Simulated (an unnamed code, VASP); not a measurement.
**SnO2 (Cassiterite) in two plane-wave programs**

One calculation is typed for both programs; each brings its own data sets. How far apart do they land? The cell is taken from a series of runs on this material, whose earlier steps may have relaxed, scaled, displaced or heated it; both programs get it as it stands.

Main program and level: unnamed code; plane waves, with VASP 6.6.1 beside it; HSE06.

## (1) The starting structure

The structure is tetragonal, space group P4_2/mnm (No. 136). The conventional cell has a = 4.738 Å, b = 4.738 Å, c = 3.187 Å, α = 90.00°, β = 90.00°, γ = 90.00°. Sn has 6 O at 2.05 to 2.06 Å nearest. Nearest to O lie 3 Sn at 2.05 to 2.06 Å. Farther neighbours and most contacts between anions are not listed.

## (2) the unnamed code: single point, HSE06

The unnamed code runs on its default PAW (the set named soft_2) files.

With cell and atoms fixed, the geometry can't cause a difference; cores, projectors, grids and the points listed under the comparison can.

The input, input.yaml:

```yaml
crystal:
  lattice:
    - [4.738, 0.0, 0.0]
    - [0.0, 4.738, 0.0]
    - [0.0, 0.0, 3.1865]
  atoms:
    - { symbol: Sn, position: [0.0, 0.0, 0.0] }
    - { symbol: Sn, position: [0.5, 0.5, 0.5] }
    - { symbol: O, position: [0.305398589, 0.305398589, 0.0] }
    - { symbol: O, position: [0.194601411, 0.805398589, 0.5] }
    - { symbol: O, position: [0.694601411, 0.694601411, 0.0] }
    - { symbol: O, position: [0.805398589, 0.194601411, 0.5] }
kpoints:
  mp_grid: { grid: [4, 4, 4] }
  band_path:
    path:
      - [0.0, 0.0, 0.0]
      - [0.0, 0.5, 0.0]
      - [0.5, 0.5, 0.0]
      - [0.0, 0.0, 0.5]
      - [0.0, 0.5, 0.5]
      - [0.5, 0.5, 0.5]
    npoints: 1
hamiltonian:
  xc: hse06
scf:
  occupations: { method: fixed }
  n_extra_bands: 6
output:
  eigenvalues: true
  write_density: true
  write_potential: true
  elf: true
  volumetric_format: npy
```

On the command line:

```sh
$ dft run input.yaml --threads 3 --pin off --max-ram 92160MiB --backend cuda --devices 1 --max-vram 13GiB --events-out ev --progress --plain --runs-dir out
```

Numbers of over 12 decimals in the logs are rounded to 6 here.

Log:

```text
scf.n_extra_bands = 6 over 26 filled bands (N_el = 52.0): the run solves 32 bands
GPUs: using 1 of 1 available (devices: 1).
Engine: dft, x86_64-unknown-linux-gnu
Pseudopotentials: kind: paw
Pseudopotential: Sn, paw, valence charge 14, recommended cutoff 420 eV (normal), Sn.paw
Pseudopotential: O, paw, valence charge 6, recommended cutoff 420 eV (normal), O.paw
Functional definition: HSE06
  parameter a = 0.25
  parameter omega = 0.11/bohr
  exchange = pbe_x - a*pbe_x_sr(omega) + a*exact_x_sr(omega)
  correlation = pbe_c
davidson cushion auto → on  (no smearing: the cushion is to keep the highest requested band from converging to the state above it; pin scf.eigensolver.cushion to override)
device memory: the entry about to start is reckoned to put 0.8 GiB on a device that reports 62.4 GiB free (of which the cap on the GPU budget leaves the run 13.0 GiB)
GPU FFT provider: cuFFT
GPU libraries: cuBLAS 13.8.2, cuFFT 12.4.0, cuSOLVER 12.3.4
Crystal: 6 atoms, lattice volume = 71.533 Å³
Basis set: ecut = 420 eV, 1411 PW (Γ)
Bands: 32, of which v1, the nominal top of the filled ones, is band 26 counted from 1 (25 counted from 0)
Symmetry: 16 space group operations
Space group: P42/mnm (ITA 136), of the structure as read, at distance tolerance 4.2e-5 Å
k-points: 18 of 64
Non-local potential: Sn, projectors of the file, l = 0: 2, l = 1: 2, l = 2: 2, l = 3: 2
Non-local potential: O, projectors of the file, l = 0: 2, l = 1: 2, l = 2: 1
PAW form: soft (Blöchl's): semilocal exchange-correlation on the pseudo side does not see the compensation charge
PAW frozen core: Sn, regenerated for the run's functional, and the local potential with it (the file was generated under x = pbe(κ = 0.804, μ = 0.219515), c = pbe(β = 0.066725))
PAW frozen core: O, regenerated for the run's functional, and the local potential with it (the file was generated under x = pbe(κ = 0.804, μ = 0.219515), c = pbe(β = 0.066725))
PAW one-centre angular grid: Sn, 590 points (default); XC on 64 Gauss nodes
PAW one-centre angular grid: O, 110 points (default); XC on 96 Gauss nodes
Initial density: superposition of atomic densities (neutral atoms: chi_scale 0, normalization atom), corrected by the library's trained network
Initial wavefunctions: pseudopotential atomic-orbital guess
GPU buffer pool allocated for 24576 grid points (all kernels)
GPU transforms: local potential and band sums: pruned to the plane-wave sphere, on 32×32×24
Functional: x = pbe(κ = 0.804, μ = 0.219515), c = pbe(β = 0.066725), warm-up for x = pbe(κ = 0.804, μ = 0.219515) + 0.25 (exact − pbe) at short range (hse, ω = 0.207870 Å⁻¹), c = pbe(β = 0.066725); HSE06 as pw.x's `hse` composes it (authors' and Libxc's form: `xc: wpbeh`)
SCF iter   1: F=—  HF=-14317.842226 eV  |F-HF|=—  |Δ(HF+E_count)|=         —  Δρ=1.17e-3  dr2=3.27e-4  ethr=1.77e-3  ⟨swp⟩=7.7  Hψ=2722  notcnv=0
preconditioner: auto → none  [insulator: Δε(μ)=1.241 eV  Ē_g=19.775 eV  n_scr=18 (ndim 8)  ℏωp=31.7 eV  f_vac=0.026]
SCF iter   2: F=-14317.846709 eV  HF=-14317.846443 eV  |F-HF|=2.66e-4  |Δ(HF+E_count)|=   4.22e-3  Δρ=5.16e-4  dr2=5.97e-5  ethr=6.29e-7  ⟨swp⟩=7.9  Hψ=2993  notcnv=0  defer=4
SCF 1 stopped early in 2 iterations: F = -14317.846709 eV  dr2 = 5.97e-5
  greatest PAW one-centre occupation: 0.996 electrons in one spin orbital (limit 2), on the Sn atom at site 1 (counted from 0), in its partial waves of l = 2
device memory: the entry about to start is reckoned to put 1.3 GiB (of the 1.4 GiB reckoned in all, the device holds 0.1 GiB already) on a device that reports 62.2 GiB free (of which the cap on the GPU budget leaves the run 12.9 GiB)
GPU FFT provider: cuFFT
GPU libraries: cuBLAS 13.8.2, cuFFT 12.4.0, cuSOLVER 12.3.4
Initial density: handed on by an earlier stage of this run
Initial wavefunctions: those handed on with the density
GPU buffer pool allocated for 24576 grid points (all kernels)
GPU transforms: local potential and band sums: pruned to the plane-wave sphere, on 32×32×24
Functional: x = pbe(κ = 0.804, μ = 0.219515) + 0.25 (exact − pbe) at short range (hse, ω = 0.207870 Å⁻¹), c = pbe(β = 0.066725); HSE06 as pw.x's `hse` composes it (authors' and Libxc's form: `xc: wpbeh`)
Exchange kernel: α = 0.2500, screened, ω = 0.2079 Å⁻¹, Wigner–Seitz truncation, v(0) = 1027.7282 eV·Å³, q-mesh 4×4×4, nearest image of the exchange supercell L = 12.75 Å, pair-density grid 30×30×20, without the augmentation charges, whose exchange is taken in its separable form by FFT convolution over the k-point mesh (sized by the pseudopotential files, 32×32×24 at the most), smooth part of the exact exchange by density-matrix convolution in up to 2.12 GiB of GPU memory as planned if the GPU has room (build and FFT work areas not counted)
Frozen-core exchange: fock
SCF iter   1: F=—  HF=-14325.523118 eV  |F-HF|=—  |Δ(HF+E_count)|=         —  Δρ=1.03e-2  dr2=4.73e-2  ethr=1.15e-6  ⟨swp⟩=8.3  Hψ=3277  notcnv=0
preconditioner: auto → none  [insulator: Δε(μ)=2.994 eV  Ē_g=22.474 eV  n_scr=18 (ndim 8)  ℏωp=31.7 eV  f_vac=0.026]
SCF iter   2: F=—  HF=-14325.510743 eV  |F-HF|=—  |Δ(HF+E_count)|=   1.24e-2  Δρ=5.50e-3  dr2=9.94e-3  ethr=1.15e-6  ⟨swp⟩=4.6  Hψ=2219  notcnv=0
SCF iter   3: F=—  HF=-14325.532883 eV  |F-HF|=—  |Δ(HF+E_count)|=   2.21e-2  Δρ=2.80e-3  dr2=5.41e-3  ethr=1.15e-6  ⟨swp⟩=4.6  Hψ=2150  notcnv=0
iter 4 solved again at ethr=4.49e-8 eV; its pass at ethr=1.15e-6 eV (dr2=2.33e-5 eV) is discarded
SCF iter   4: F=—  HF=-14325.531256 eV  |F-HF|=—  |Δ(HF+E_count)|=   1.63e-3  Δρ=2.02e-4  dr2=7.34e-5  ethr=4.49e-8  ⟨swp⟩=3.1  Hψ=3235  notcnv=0
SCF iter   5: F=—  HF=-14325.531590 eV  |F-HF|=—  |Δ(HF+E_count)|=   3.34e-4  Δρ=3.00e-4  dr2=5.89e-5  ethr=4.49e-8  ⟨swp⟩=4.6  Hψ=1970  notcnv=0
SCF iter   6: F=-14325.531573 eV  HF=-14325.531573 eV  |F-HF|=3.14e-8  |Δ(HF+E_count)|=   1.72e-5  Δρ=1.41e-5  dr2=2.60e-6  ethr=4.49e-8  ⟨swp⟩=3.3  Hψ=1657  notcnv=0
SCF 2 stopped early in 6 iterations: F = -14325.531573 eV  dr2 = 2.60e-6
  greatest PAW one-centre occupation: 0.996 electrons in one spin orbital (limit 2), on the Sn atom at site 0 (counted from 0), in its partial waves of l = 2
hybrid outer 1: dexx = +2.501e-2 eV, tail = 1.25e-4 eV
GPU FFT provider: cuFFT
GPU libraries: cuBLAS 13.8.2, cuFFT 12.4.0, cuSOLVER 12.3.4
GPU buffer pool allocated for 24576 grid points (all kernels)
GPU transforms: local potential and band sums: pruned to the plane-wave sphere, on 32×32×24
Exchange kernel: α = 0.2500, screened, ω = 0.2079 Å⁻¹, Wigner–Seitz truncation, v(0) = 1027.7282 eV·Å³, q-mesh 4×4×4, nearest image of the exchange supercell L = 12.75 Å, pair-density grid 30×30×20, without the augmentation charges, whose exchange is taken in its separable form by FFT convolution over the k-point mesh (sized by the pseudopotential files, 32×32×24 at the most), smooth part of the exact exchange by density-matrix convolution in up to 2.12 GiB of GPU memory as planned if the GPU has room (build and FFT work areas not counted)
Frozen-core exchange: fock
SCF iter   1: F=—  HF=-14325.530869 eV  |F-HF|=—  |Δ(HF+E_count)|=         —  Δρ=4.32e-5  dr2=1.10e-6  ethr=1.20e-6  ⟨swp⟩=3.9  Hψ=1398  notcnv=0
preconditioner: auto → none  [insulator: Δε(μ)=3.004 eV  Ē_g=22.508 eV  n_scr=18 (ndim 8)  ℏωp=31.7 eV  f_vac=0.034]
SCF iter   2: F=—  HF=-14325.530872 eV  |F-HF|=—  |Δ(HF+E_count)|=   3.26e-6  Δρ=3.28e-5  dr2=3.36e-7  ethr=1.69e-9  ⟨swp⟩=5.7  Hψ=2486  notcnv=0  defer=8
SCF iter   3: F=-14325.530872 eV  HF=-14325.530872 eV  |F-HF|=9.41e-9  |Δ(HF+E_count)|=   1.06e-8  Δρ=1.16e-5  dr2=4.66e-8  ethr=5.62e-10  ⟨swp⟩=3.1  Hψ=1319  notcnv=0
SCF 3 converged in 3 iterations: F = -14325.530872 eV  dr2 = 4.66e-8
hybrid outer 2: dexx = +1.207e-6 eV, tail = 1.68e-7 eV, Δε = 5.35e-3 eV (about 3.13e-4 eV left of the loop's levels)
device memory: the entry about to start is reckoned to put 0.4 GiB on a device that reports 48.1 GiB free (of which the cap on the GPU budget leaves the run 13.0 GiB)
NSCF: frozen V_eff on 6 k-points
hybrid SCF converged: 2 outer / 9 inner (+2 warm-up), last move |dexx| = 1.21e-6 eV, tail = 1.68e-7 eV
Stability not checked: this state was not tested for a lower state beside it, because the functional holds exact exchange (a hybrid, or Hartree-Fock), whose exchange loop this test does not read (fock_operator; see scf.lower_state_search)
Free energy (F): -14325.530871 eV
Frozen-core exchange: fock
Harris-Foulkes:  -14325.530871 eV  (|F-HF|=9.41e-9)
Internal energy: -14325.530871 eV  (E = F + TS)
E sigma→0 (E₀):  -14325.530871 eV
Fermi energy:    8.190681 eV
--- Per-component energies (eV) ---
  E_band       = -219.787132
  E_kinetic    = 1087.155318
  E_local      = -2852.582150  (includes V_loc(G=0)·N_el)
  E_nonlocal   = 128.857102
  E_hartree    = 1492.009136
  E_xc         = -832.451974
  E_vxc        = -448.277732  (∫ρ·V_xc dr)
  E_exx        = -152.380765  (= α·E_x^exact, valence–valence)
  E_paw        = -9011.175637  (= ΣΔE_a)
  E_vpaw       = -814.210186  (= ΣTr[D̂ρ^β])
  E_aug_tail   = 0.009935  (compensation charges beyond the density's cutoff)
  E_ewald      = -4185.382942
  E_core_change = 0.411106  (= ΣΔE_core)
  E_smearing   = -0.000000  (= −TS)
  E_closure    = -0.000000  (closes the sum)
  Σ components = -14325.530871   (vs F -14325.530871, Δ=0.00e0)
--- Band table (eV; the first three rows and the last of 18) ---
  k-point 0: bands = [... 22 lower, 7.1525, 7.4672, 7.4672, 8.1907, 11.1937, 16.4073, 16.4073, 16.4475, ... 2 higher]
  k-point 1: bands = [... 22 lower, 5.8655, 7.3765, 7.3765, 7.6519, 13.8542, 17.3714, 18.6566, 18.6566, ... 2 higher]
  k-point 2: bands = [... 22 lower, 6.4143, 6.4143, 6.8428, 6.8428, 16.5326, 16.5326, 20.0204, 20.0204, ... 2 higher]
  k-point 17: bands = [... 22 lower, 7.2429, 7.2429, 7.2799, 7.2799, 14.9902, 14.9902, 19.0836, 19.0836, ... 2 higher]
```

Elapsed: 37 s, on 1 × NVIDIA H100 80GB HBM3 (shared by up to 6 runs) with 3 threads of AMD EPYC 7R13 (Zen 3), shared host; peak memory 1.3 GiB.

The column dr2 measures how far the density is from self-consistency, as an energy; F and HF (Harris–Foulkes) agree once it is small.

## (3) VASP: single point, HSE06

The same cell, functional and mesh now go to VASP, with its own data sets.

Lines of VASP's logs that name or quote its potential files are left out.

The run reads the wave functions of an earlier VASP run, which isn't shown here.

The input, INCAR:

```
SYSTEM = SnO2
PREC = Accurate
ENCUT = 520
EDIFF = 1E-06
NELM = 100
ISMEAR = 0
SIGMA = 0.01
LREAL = .FALSE.
ALGO = Normal
LHFCALC = .TRUE.
AEXX = 0.25
GGA = PE
HFSCREEN = 0.208
LASPH = .TRUE.
NBANDS = 32
PRECFOCK = Fast
LORBIT = 11
LWAVE = .FALSE.
LCHARG = .FALSE.
KPAR = 8
ISIF = 2
```

The input, POSCAR:

```
SnO2
1.0
    4.7380000000      0.0000000000      0.0000000000
    0.0000000000      4.7380000000      0.0000000000
    0.0000000000      0.0000000000      3.1865000000
Sn O
2 4
Direct
    0.0000000000      0.0000000000      0.0000000000
    0.5000000000      0.5000000000      0.5000000000
    0.3053985890      0.3053985890      0.0000000000
    0.1946014110      0.8053985890      0.5000000000
    0.6946014110      0.6946014110      0.0000000000
    0.8053985890      0.1946014110      0.5000000000
```

The input, KPOINTS:

```
Automatic mesh
0
Gamma
4 4 4
0 0 0
```

PAW data sets: Sn_d and O (PBE family, release 64).

On the command line:

```sh
$ mpirun -np 8 vasp_std
```

Log:

```text
[banner, memory and clock lines left out]
running    8 mpi-ranks, on    1 nodes
 distrk:  each k-point on    1 cores,    8 groups
 distr:  one band on    1 cores,    1 groups

 POSCAR found type information on POSCAR SnO
 POSCAR found :  2 types and       6 ions
|                                                                             |
|           W    W    AA    RRRRR   N    N  II  N    N   GGGG   !!!           |
|           W    W   A  A   R    R  NN   N  II  NN   N  G    G  !!!           |
|           W    W  A    A  R    R  N N  N  II  N N  N  G       !!!           |
|           W WW W  AAAAAA  RRRRR   N  N N  II  N  N N  G  GGG   !            |
|           WW  WW  A    A  R   R   N   NN  II  N   NN  G    G                |
|           W    W  A    A  R    R  N    N  II  N    N   GGGG   !!!           |
|                                                                             |
|     For optimal performance we recommend to set                             |
|       NCORE = 2 up to number-of-cores-per-socket                            |
|     NCORE specifies how many cores store one orbital (NPAR=cpu/NCORE).      |
|     This setting can greatly improve the performance of VASP for DFT.       |
|     The default, NCORE=1 might be grossly inefficient on modern             |
|     multi-core architectures or massively parallel machines. Do your        |
|     Unfortunately you need to use the default for GW and RPA                |
|     calculations (for HF NCORE is supported but not extensively tested      |
|     yet).                                                                   |
|                                                                             |

 LDA part: xc-table for (Slater+PW92), standard interpolation
 found WAVECAR, reading the header
 POSCAR, INCAR and KPOINTS ok, starting setup
 FFT: planning ... GRIDC
 FFT: planning ... GRID_SOFT
 FFT: planning ... GRID
 reading WAVECAR
 the WAVECAR file was read successfully
 initial charge from wavefunction
 entering main loop
       N       E                     dE             d eps       ncg     rms          rms(c)
DAV:   1    -0.473413997476E+02   -0.47341E+02   -0.11335E+00  1360   0.962E+00    0.140E+00
DAV:   2    -0.473640263510E+02   -0.22627E-01   -0.99842E-02  1424   0.242E+00    0.120E+00
DAV:   3    -0.473603325637E+02    0.36938E-02   -0.76946E-03  1904   0.102E+00    0.808E-01
DAV:   4    -0.473596531158E+02    0.67945E-03   -0.18522E-03  1720   0.345E-01    0.490E-01
DAV:   5    -0.473593608385E+02    0.29228E-03   -0.19239E-04  1416   0.139E-01    0.288E-01
DAV:   6    -0.473592640038E+02    0.96835E-04   -0.74611E-05  1408   0.785E-02    0.170E-01
DAV:   7    -0.473592358973E+02    0.28106E-04   -0.17042E-05  1760   0.441E-02    0.102E-01
DAV:   8    -0.473592278412E+02    0.80562E-05   -0.56575E-06  1456   0.285E-02    0.618E-02
DAV:   9    -0.473592258523E+02    0.19889E-05   -0.20830E-06  1080   0.172E-02    0.371E-02
DAV:  10    -0.473592256456E+02    0.20663E-06   -0.17166E-06   920   0.121E-02
   1 F= -.47359226E+02 E0= -.47359226E+02  d E =-.543957E-19
```

(Part 1 of 2 ends here.)

[Lines on the potential files, build, host, timing and source positions are cut from VASP's logs without a mark.]

[Logs are printed without paths, hosts, clocks, repeated set-up lines and the standing remarks that a program may print on its own settings, such as how far it seeks lower states.]

[Hosts, paths, dates, database ids (printed as entryN), source tags and the programs' standing remarks are cut or masked in the printed files.]

[VASP runs that did not converge can be left out without a line of their own.]
